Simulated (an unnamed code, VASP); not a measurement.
# AlP: VASP beside the unnamed code, part 2 of 3

Aim: how closely do two programs agree when they are given the same cell, functional and k mesh? The cell is taken from a series of runs on this material, whose earlier steps may have relaxed, scaled, displaced or heated it; both programs get it as it stands.

VASP 6.6.1 and the unnamed code.

So far: Set-up; VASP: zone-centre phonons, LDA, pair 1.

### 3. The unnamed code: zone-centre phonons, LDA, pair 1

Level of this step: the unnamed code beside VASP: Kohn-Sham DFT, plane waves, LDA (unnamed code).

The unnamed code runs on its PAW soft_1 files.

The same cell, functional (in two slightly different forms) and mesh now go to the unnamed code, which takes its cutoff from its data sets.

The input, input.yaml:

```yaml
crystal:
  lattice:
    - [0.0, 2.707862161, 2.707862161]
    - [2.707862161, 0.0, 2.707862161]
    - [2.707862161, 2.707862161, 0.0]
  atoms:
    - { symbol: Al, position: [0.0, 0.0, 0.0] }
    - { symbol: P, position: [0.75, 0.75, 0.75] }
kpoints:
  mp_grid: { grid: [12, 12, 12] }
hamiltonian:
  xc: lda
  pseudopotentials: { kind: paw, paw: { folder: soft_1 }, xc_functional: pbe }
scf:
  occupations: { method: fixed }
output:
  eigenvalues: true
phonons:
  method: dfpt
  dielectric: true
  rigid_motions: translations
```

Launch:

```console
$ dft run input.yaml --threads 4 --pin off --max-ram 10240MiB --backend cpu --events-out ev --progress --plain --runs-dir out
```

Numbers of over 12 decimals in the logs are rounded to 6 here.

What it wrote:

```text
Engine: dft, aarch64-unknown-linux-gnu
Pseudopotentials: kind: paw
Pseudopotential: Al, paw, valence charge 3, recommended cutoff 420 eV (normal), soft_1/Al.paw
Pseudopotential: P, paw, valence charge 5, recommended cutoff 420 eV (normal), soft_1/P.paw
Functional definition: SPW92
  exchange = slater_x
  correlation = pw_c
Crystal: 2 atoms, lattice volume = 39.711 Å³
Basis set: ecut = 420 eV, 749 PW (Γ), exchange–correlation on 54×54×54 points (8 copies of the dense FFT grid, shifted against one another)
Bands: 8, of which v1, the nominal top of the filled ones, is band 4 counted from 1 (3 counted from 0)
Symmetry: 24 space group operations
k-points: 280 of 1728 (irreducible under 4 space group operations, time reversal used)
Non-local potential: Al, projectors of the file, l = 0: 2, l = 1: 2, l = 2: 1
Non-local potential: P, projectors of the file, l = 0: 2, l = 1: 2, l = 2: 1
PAW form: soft (Blöchl's): semilocal exchange-correlation on the pseudo side does not see the compensation charge
PAW frozen core: Al, regenerated for the run's functional, and the local potential with it (the file was generated under x = pbe(κ = 0.804, μ = 0.219515), c = pbe(β = 0.066725))
PAW frozen core: P, regenerated for the run's functional, and the local potential with it (the file was generated under x = pbe(κ = 0.804, μ = 0.219515), c = pbe(β = 0.066725))
PAW one-centre angular grid: Al, 110 points (default); XC on 64 Gauss nodes
PAW one-centre angular grid: P, 110 points (default); XC on 64 Gauss nodes
Initial density: superposition of atomic densities (chi_scale 0.1, normalization cell, long waves kept (reshape's long-wave potential 0.00 eV rms))
Initial wavefunctions: pseudopotential atomic-orbital guess
Functional: x = slater, c = lda
SCF iter   1: F=—  HF=-1240.431670 eV  |F-HF|=—  |Δ(HF+E_count)|=         —  Δρ=4.58e-2  dr2=1.08e0  ethr=3.10e-3  ⟨swp⟩=5.4  Hψ=16623  notcnv=0  defer=527
preconditioner: auto → none  [insulator: Δε(μ)=2.119 eV  Ē_g=10.293 eV  n_scr=8 (ndim 8)  ℏωp=16.7 eV  f_vac=0.000  ε∞_Penn≈3.6]
SCF iter   2: F=—  HF=-1240.072742 eV  |F-HF|=—  |Δ(HF+E_count)|=   3.59e-1  Δρ=1.81e-2  dr2=9.10e-2  ethr=3.10e-3  ⟨swp⟩=3.4  Hψ=6492  notcnv=0  defer=521
SCF iter   3: F=—  HF=-1240.043538 eV  |F-HF|=—  |Δ(HF+E_count)|=   2.92e-2  Δρ=5.91e-3  dr2=1.08e-2  ethr=1.14e-3  ⟨swp⟩=2.0  Hψ=2744  notcnv=0  defer=532
SCF iter   4: F=—  HF=-1240.040146 eV  |F-HF|=—  |Δ(HF+E_count)|=   3.39e-3  Δρ=5.31e-4  dr2=1.13e-4  ethr=1.35e-4  ⟨swp⟩=3.0  Hψ=3474  notcnv=0  defer=529
SCF iter   5: F=—  HF=-1240.040115 eV  |F-HF|=—  |Δ(HF+E_count)|=   3.11e-5  Δρ=4.69e-5  dr2=1.11e-6  ethr=1.41e-6  ⟨swp⟩=2.6  Hψ=3828  notcnv=0  defer=532
SCF iter   6: F=—  HF=-1240.040115 eV  |F-HF|=—  |Δ(HF+E_count)|=   1.42e-7  Δρ=1.58e-5  dr2=7.35e-8  ethr=1.38e-8  ⟨swp⟩=2.3  Hψ=3523  notcnv=0  defer=359
SCF iter   7: F=—  HF=-1240.040115 eV  |F-HF|=—  |Δ(HF+E_count)|=   2.26e-8  Δρ=1.92e-6  dr2=1.01e-9  ethr=9.19e-10  ⟨swp⟩=2.4  Hψ=3278  notcnv=0  defer=356
SCF iter   8: F=-1240.040115 eV  HF=-1240.040115 eV  |F-HF|=1.82e-12  |Δ(HF+E_count)|=  2.08e-10  Δρ=9.87e-8  dr2=4.41e-12  ethr=1.25e-12  ⟨swp⟩=10.4  Hψ=18849  notcnv=0
SCF 1 converged in 8 iterations: F = -1240.040115 eV  dr2 = 4.41e-12
  greatest PAW one-centre occupation: 0.771 electrons in one spin orbital (limit 2), on the P atom at site 1 (counted from 0), in its partial waves of l = 0
NSCF: frozen V_eff on 1 k-points
DFPT response loops at Γ: preconditioner auto → none (the input reference at scf.mixing.eps_inf says where Resta's filter doesn't serve); β = 0.50; Broyden in place of MSR1
── the response to a field inside a basis, on 12×12×12 k-points: an SCF that follows is theirs, and a resumed run solves both again ──
Bands: 5, of which v1, the nominal top of the filled ones, is band 4 counted from 1 (3 counted from 0)
k-points: 182 of 1728 (irreducible under 6 space group operations, time reversal used)
Initial density: handed on by an earlier stage of this run
Initial wavefunctions: pseudopotential atomic-orbital guess (no wavefunctions were taken with the density)
Eigensolver: Dense (182 Hₖ)
SCF iter   1: F=—  HF=-1240.039763 eV  |F-HF|=—  |Δ(HF+E_count)|=         —  Δρ=4.60e-5  dr2=1.23e-7  ethr=1.00e-1
preconditioner: auto → none  [insulator: Δε(μ)=1.499 eV  Ē_g=7.806 eV  n_scr=8 (ndim 8)  ℏωp=16.7 eV  f_vac=0.000  ε∞_Penn≈5.6]
SCF iter   2: F=-1240.039763 eV  HF=-1240.039763 eV  |F-HF|=4.28e-8  |Δ(HF+E_count)|=   1.26e-7  Δρ=2.32e-5  dr2=3.11e-8  ethr=1.53e-9
SCF 1 converged in 2 iterations: F = -1240.039763 eV  dr2 = 3.11e-8
DFPT response loops at Γ: mixed as the last ones told, above
SCF converged after 8 iterations
Free energy (F): -1240.040115 eV
Harris-Foulkes:  -1240.040115 eV  (|F-HF|=1.82e-12)
Internal energy: -1240.040115 eV  (E = F + TS)
E sigma→0 (E₀):  -1240.040115 eV
Fermi energy:    5.090008 eV
--- Per-component energies (eV) ---
  E_band       = 4.571710
  E_kinetic    = 92.899036
  E_local      = -78.167414  (includes V_loc(G=0)·N_el)
  E_nonlocal   = 44.731442
  E_hartree    = 24.432516
  E_xc         = -110.189076
  E_vxc        = -91.495558  (∫ρ·V_xc dr)
  E_paw        = -974.697664  (= ΣΔE_a)
  E_vpaw       = -12.260841  (= ΣTr[D̂ρ^β])
  E_aug_tail   = -0.000003  (compensation charges beyond the density's cutoff)
  E_ewald      = -239.222019
  E_core_change = 0.173068  (= ΣΔE_core)
  E_smearing   = -0.000000  (= −TS)
  E_closure    = 0.000000  (closes the sum)
  Σ components = -1240.040115   (vs F -1240.040115, Δ=0.00e0)
--- Band table (eV; the first three rows and the last of 280) ---
  k-point 0: bands = ["-6.5576", "5.0900", "5.0900", "5.0900", "8.4020", "9.5987", "9.5987", "9.5987"]
  k-point 1: bands = ["-6.4780", "4.4417", "5.0175", "5.0175", "8.7409", "9.7404", "9.7404", "9.7579"]
  k-point 2: bands = ["-6.2447", "3.1718", "4.8406", "4.8406", "8.6838", "10.0404", "10.0404", "10.7479"]
  k-point 279: bands = ["-4.0557", "0.0714", "1.7900", "2.1620", "9.3119", "11.0493", "11.1136", "11.4249"]
--- Phonons (Γ-DFPT): 2 representative perturbations + reference, on 280 of 1728 k-points (Σ response iterations 6) ---
  k mesh reduced under 4 symmetry operations, with k and −k counted as one. Each operation leaves every solved perturbation unchanged. A smaller set is not considered because the run solves the response to a homogeneous field
  ASR residual: 3.299e-5 → 0.000e0 eV/Å²; symmetrization residual: 4.615e-7 eV/Å²
  ASR residual per site (eV/Å²): 2.04e-5 3.30e-5
  Γ frequencies (cm⁻¹): 0.00 0.00 0.00 445.51 445.51 445.51
  ε∞ (high-frequency dielectric tensor):
        8.318542     0.000000     0.000000
        0.000000     8.318542     0.000000
        0.000000     0.000000     8.318542
  ε⁰ (static dielectric tensor: ions relaxed, cell fixed):
       10.435815     0.000000     0.000000
        0.000000    10.435815     0.000000
        0.000000     0.000000    10.435815
  ε⁰ − ε∞ (ionic part):
        2.117272    -0.000000    -0.000000
       -0.000000     2.117272     0.000000
       -0.000000     0.000000     2.117272
  softest optical mode at Γ: 445.51 cm⁻¹; the repairs (sum rule, projections) moved no ω² at Γ by more than (0.56 cm⁻¹)²
  Born effective charges Z* (e; rows j = field, columns β = displacement):
    site 0:
         2.21141   -0.00000   -0.00000
        -0.00000    2.21141    0.00000
        -0.00000    0.00000    2.21141
    site 1:
        -2.21141    0.00000    0.00000
         0.00000   -2.21141   -0.00000
         0.00000   -0.00000   -2.21141
  Z* charge neutrality: 3.940e-4 e pre-enforcement
  solved inside a basis spanned on kpoints, on 12×12×12 k-points, its susceptibility summed on 16×16×16: ε∞ is read to err by 2.3e-2, Z* by 7.4e-3 e (field_mesh: kpoints solves on kpoints); Z* is corrected for what the basis lacks
  optical modes at Γ without the LO–TO term, one row a degenerate level:
      ω (cm⁻¹)  modes    IR ((D/Å)²/amu)
        445.51      3            23.4722
  optical modes at Γ + LO–TO along q̂ = [1.0000, 0.0000, 0.0000]:
      ω (cm⁻¹)  modes    IR ((D/Å)²/amu)
        445.51      2            15.6481
        498.99      1             7.8241
  optical modes at Γ + LO–TO along q̂ = [0.0000, 1.0000, 0.0000]:
      ω (cm⁻¹)  modes    IR ((D/Å)²/amu)
        445.51      2            15.6481
        498.99      1             7.8241
  optical modes at Γ + LO–TO along q̂ = [0.0000, 0.0000, 1.0000]:
      ω (cm⁻¹)  modes    IR ((D/Å)²/amu)
        445.51      2            15.6481
        498.99      1             7.8241
```

Run time: 28 s. Hardware: 4 threads of Arm Neoverse N1, shared host; peak memory 0.55 GiB.

### 4. Comparison

Known differences besides the potentials themselves: the two LDA forms differ slightly; fixed occupations in the unnamed code, narrow Gaussian smearing in VASP; VASP's response is taken on the typed mesh, the unnamed code refines its own for the field response alone; the cutoff is 420 eV in the unnamed code and 500 eV in VASP; VASP's log shows a relativistic correction to its local exchange, the unnamed code's none. Total energies have different zeros and are not compared.

Both answers:

```tsv
quantity	unnamed code	VASP	difference
ε∞ xx	8.32	8.34	-0.29 %
ε∞ yy	8.32	8.34	-0.29 %
ε∞ zz	8.32	8.34	-0.29 %
Born charge of Al1 (mean of the diagonal) (e)	2.21	2.21	0.00
Born charge of P2 (mean of the diagonal) (e)	-2.21	-2.21	0.00
optical mode 1 to 3 (cm⁻¹)	445.5	446.1	-0.13 %
```

Modes are paired by rising frequency, not by their patterns, so a pair may set unlike modes beside each other; they are those without the splitting of longitudinal modes.

### 5. VASP: zone-centre phonons, LDA, pair 2

Second derivatives magnify differences that forces hide, and they need a tight electronic threshold. The cell compared in this pair holds 40.91 Å³, against 39.71 Å³ for the pair before.

The input, INCAR:

```
SYSTEM = AlP
PREC = Accurate
ENCUT = 500
EDIFF = 1E-08
NELM = 120
ISMEAR = 0
SIGMA = 0.01
LREAL = .FALSE.
ALGO = Normal
GGA = CA
NBANDS = 10
LORBIT = 11
LWAVE = .FALSE.
LCHARG = .FALSE.
ISIF = 2
IBRION = 8
LEPSILON = .TRUE.
LASPH = .TRUE.
GGA_COMPAT = .FALSE.
EFERMI = MIDGAP
KPAR = 2
```

The input, POSCAR:

```
AlP
1.0
    0.0000000000      2.7349425791      2.7349425791
    2.7349425791      0.0000000000      2.7349425791
    2.7349425791      2.7349425791      0.0000000000
Al P
1 1
Direct
    0.0000000000      0.0000000000      0.0000000000
    0.7500000000      0.7500000000      0.7500000000
```

The input, KPOINTS:

```
Automatic mesh
0
Gamma
12 12 12
0 0 0
```

The projector-augmented-wave data sets are Al and P (LDA family, release 64).

Launch:

```console
$ mpirun -np 2 vasp_std
```

What it wrote:

```text
[... set-up lines as in an earlier step ...]
 entering main loop
       N       E                     dE             d eps       ncg     rms          rms(c)
DAV:   1     0.104588962365E+02    0.10459E+02   -0.31574E+03  1472   0.594E+02
DAV:   2    -0.110458437546E+02   -0.21505E+02   -0.20718E+02  1916   0.916E+01
DAV:   3    -0.118316425040E+02   -0.78580E+00   -0.78446E+00  1850   0.176E+01
DAV:   4    -0.118371553886E+02   -0.55129E-02   -0.55123E-02  1744   0.175E+00
[...]
DAV:  11    -0.114093497805E+02   -0.20583E-05   -0.41716E-06  1714   0.119E-02    0.114E-02
DAV:  12    -0.114093495916E+02    0.18898E-06   -0.13392E-06  1596   0.500E-03    0.226E-03
DAV:  13    -0.114093495824E+02    0.91578E-08   -0.56653E-08  1616   0.133E-03
   1 F= -.11409350E+02 E0= -.11409350E+02  d E =0.000000E+00
 Linear response reoptimize wavefunctions to high precision
DAV:   1    -0.114093495814E+02    0.98942E-09   -0.40422E-09  1628   0.338E-04
DAV:   2    -0.114093495814E+02    0.56843E-13   -0.38985E-11   816   0.472E-05
 Linear response G [H, r] |phi>, progress :
  Direction:   1
[...]
RMM:   9    -0.580882277376E-02   -0.60233E-08   -0.40056E-08  9736   0.251E-05    0.289E-06
 first order change of Fermi-energy   0.91876E+00
 force on displaced ion       1 direction 1 :  -9.814  -0.000  -0.000
 Born effective charge ion    1 direction 1 :   2.224   0.000   0.000
 Linear response progress:
  Degree of freedom:   2/  2
       N       E                     dE             d eps       ncg     rms          rms(c)
RMM:   1    -0.500696767492E-01   -0.50070E-01    0.40614E-02 13120   0.148E+00
RMM:   2    -0.489896835613E-01    0.10800E-02   -0.12485E-03  8680   0.214E-01    0.113E-01
RMM:   3    -0.492205221989E-01   -0.23084E-03   -0.17267E-04  8961   0.578E-02    0.601E-02
RMM:   4    -0.496604444409E-01   -0.43992E-03   -0.10742E-04  8965   0.438E-02    0.137E-02
[...]
RMM:  10    -0.496529403140E-01   -0.29770E-07    0.17155E-08 10093   0.122E-05    0.963E-06
RMM:  11    -0.496529628344E-01   -0.22520E-07    0.25112E-09  9737   0.593E-06    0.124E-06
RMM:  12    -0.496529577660E-01    0.50684E-08    0.20960E-08  7049   0.329E-06    0.245E-07
 first order change of Fermi-energy  -0.91851E+00
 force on displaced ion       2 direction 1 :  -9.816  -0.000  -0.000
 Born effective charge ion    2 direction 1 :  -2.226   0.000   0.000
 Born effective charges drift removed
 Linear response finished
```

OUTCAR, selected parts (step 5):

```text
  Total       -0.4269906     -0.4269906     -0.4269906     -0.0000000     -0.0000000      0.0000000
  in kB      -16.7206935    -16.7206935    -16.7206935     -0.0000000     -0.0000000      0.0000000
  external PRESSURE =     -16.7206935 kB  Pullay stress =       0.0000000 kB

 POSITION                                       TOTAL-FORCE (eV/Angst)
 -----------------------------------------------------------------------------------
      0.00000      0.00000      0.00000         0.000000      0.000000      0.000000
      4.10241      4.10241      4.10241        -0.000000     -0.000000     -0.000000
 -----------------------------------------------------------------------------------
    total drift:                                0.000000      0.000000     -0.000000

 MACROSCOPIC STATIC DIELECTRIC TENSOR (including local field effects in DFT)
 ------------------------------------------------------
           8.386700     0.000000     0.000000
           0.000000     8.386700     0.000000
          -0.000000    -0.000000     8.386700
 ------------------------------------------------------

 MACROSCOPIC STATIC DIELECTRIC TENSOR IONIC CONTRIBUTION
 ------------------------------------------------------
           2.233398    -0.000000     0.000000
          -0.000000     2.233398    -0.000000
           0.000000    -0.000000     2.233398
 ------------------------------------------------------

[... 1 part as in an earlier step ...]

[... 1 further part left out ...]
```

### 6. The unnamed code: zone-centre phonons, LDA, pair 2

The same cell, functional (in two slightly different forms) and mesh now go to the unnamed code, which takes its cutoff from its data sets.

The cell is taken from a series of runs on this material, whose earlier steps may have relaxed, scaled, displaced or heated it; both programs get it as it stands.

input.yaml, the sections that differ from step 3:

```yaml
crystal:
  lattice:
    - [0.0, 2.7349425791, 2.7349425791]
    - [2.7349425791, 0.0, 2.7349425791]
    - [2.7349425791, 2.7349425791, 0.0]
  atoms:
    - { symbol: Al, position: [0.0, 0.0, 0.0] }
    - { symbol: P, position: [0.75, 0.75, 0.75] }
# kpoints, hamiltonian, scf, output, phonons: as in step 3
```

Launch:

```console
$ dft run input.yaml --threads 4 --pin off --max-ram 10240MiB --backend cpu --events-out ev --progress --plain --runs-dir out
```

What it wrote:

```text
[...]
Crystal: 2 atoms, lattice volume = 40.914 Å³
Basis set: ecut = 420 eV, 821 PW (Γ), exchange–correlation on 54×54×54 points (8 copies of the dense FFT grid, shifted against one another)
Bands: 8, of which v1, the nominal top of the filled ones, is band 4 counted from 1 (3 counted from 0)
Symmetry: 24 space group operations
k-points: 280 of 1728 (irreducible under 4 space group operations, time reversal used)
[...]
optical modes at Γ + LO–TO along q̂ = [1.0000, 0.0000, 0.0000]:
      ω (cm⁻¹)  modes    IR ((D/Å)²/amu)
[...]
optical modes at Γ + LO–TO along q̂ = [0.0000, 1.0000, 0.0000]:
      ω (cm⁻¹)  modes    IR ((D/Å)²/amu)
        429.68      2            15.9094
        483.94      1             7.9547
  optical modes at Γ + LO–TO along q̂ = [0.0000, 0.0000, 1.0000]:
      ω (cm⁻¹)  modes    IR ((D/Å)²/amu)
        429.68      2            15.9094
        483.94      1             7.9547
[key lines of the parts left out:]
SCF converged after 8 iterations
Free energy (F): -1240.036881 eV
Fermi energy:    4.801203 eV
```

Run time: 28 s. Hardware: 4 threads of Arm Neoverse N1, shared host; peak memory 0.56 GiB.

### 7. Differences

Compared:

```tsv
quantity	unnamed code	VASP	difference
ε∞ xx	8.36	8.39	-0.27 %
ε∞ yy	8.36	8.39	-0.27 %
ε∞ zz	8.36	8.39	-0.27 %
Born charge of Al1 (mean of the diagonal) (e)	2.23	2.23	0.00
Born charge of P2 (mean of the diagonal) (e)	-2.23	-2.23	0.00
optical mode 1 to 3 (cm⁻¹)	429.7	430.2	-0.13 %
```

Modes are paired by rising frequency, not by their patterns, so a pair may set unlike modes beside each other; they are those without the splitting of longitudinal modes.

(Part 2 of 3 ends here.)

[Lines on the potential files, build, host, timing and source positions are cut from VASP's logs without a mark.]

[Logs are printed without paths, hosts, clocks, repeated set-up lines and the standing remarks that a program may print on its own settings, such as how far it seeks lower states.]

[Hosts, paths, dates, database ids (printed as entryN), source tags and the programs' standing remarks are cut or masked in the printed files.]

[VASP runs that did not converge can be left out without a line of their own.]
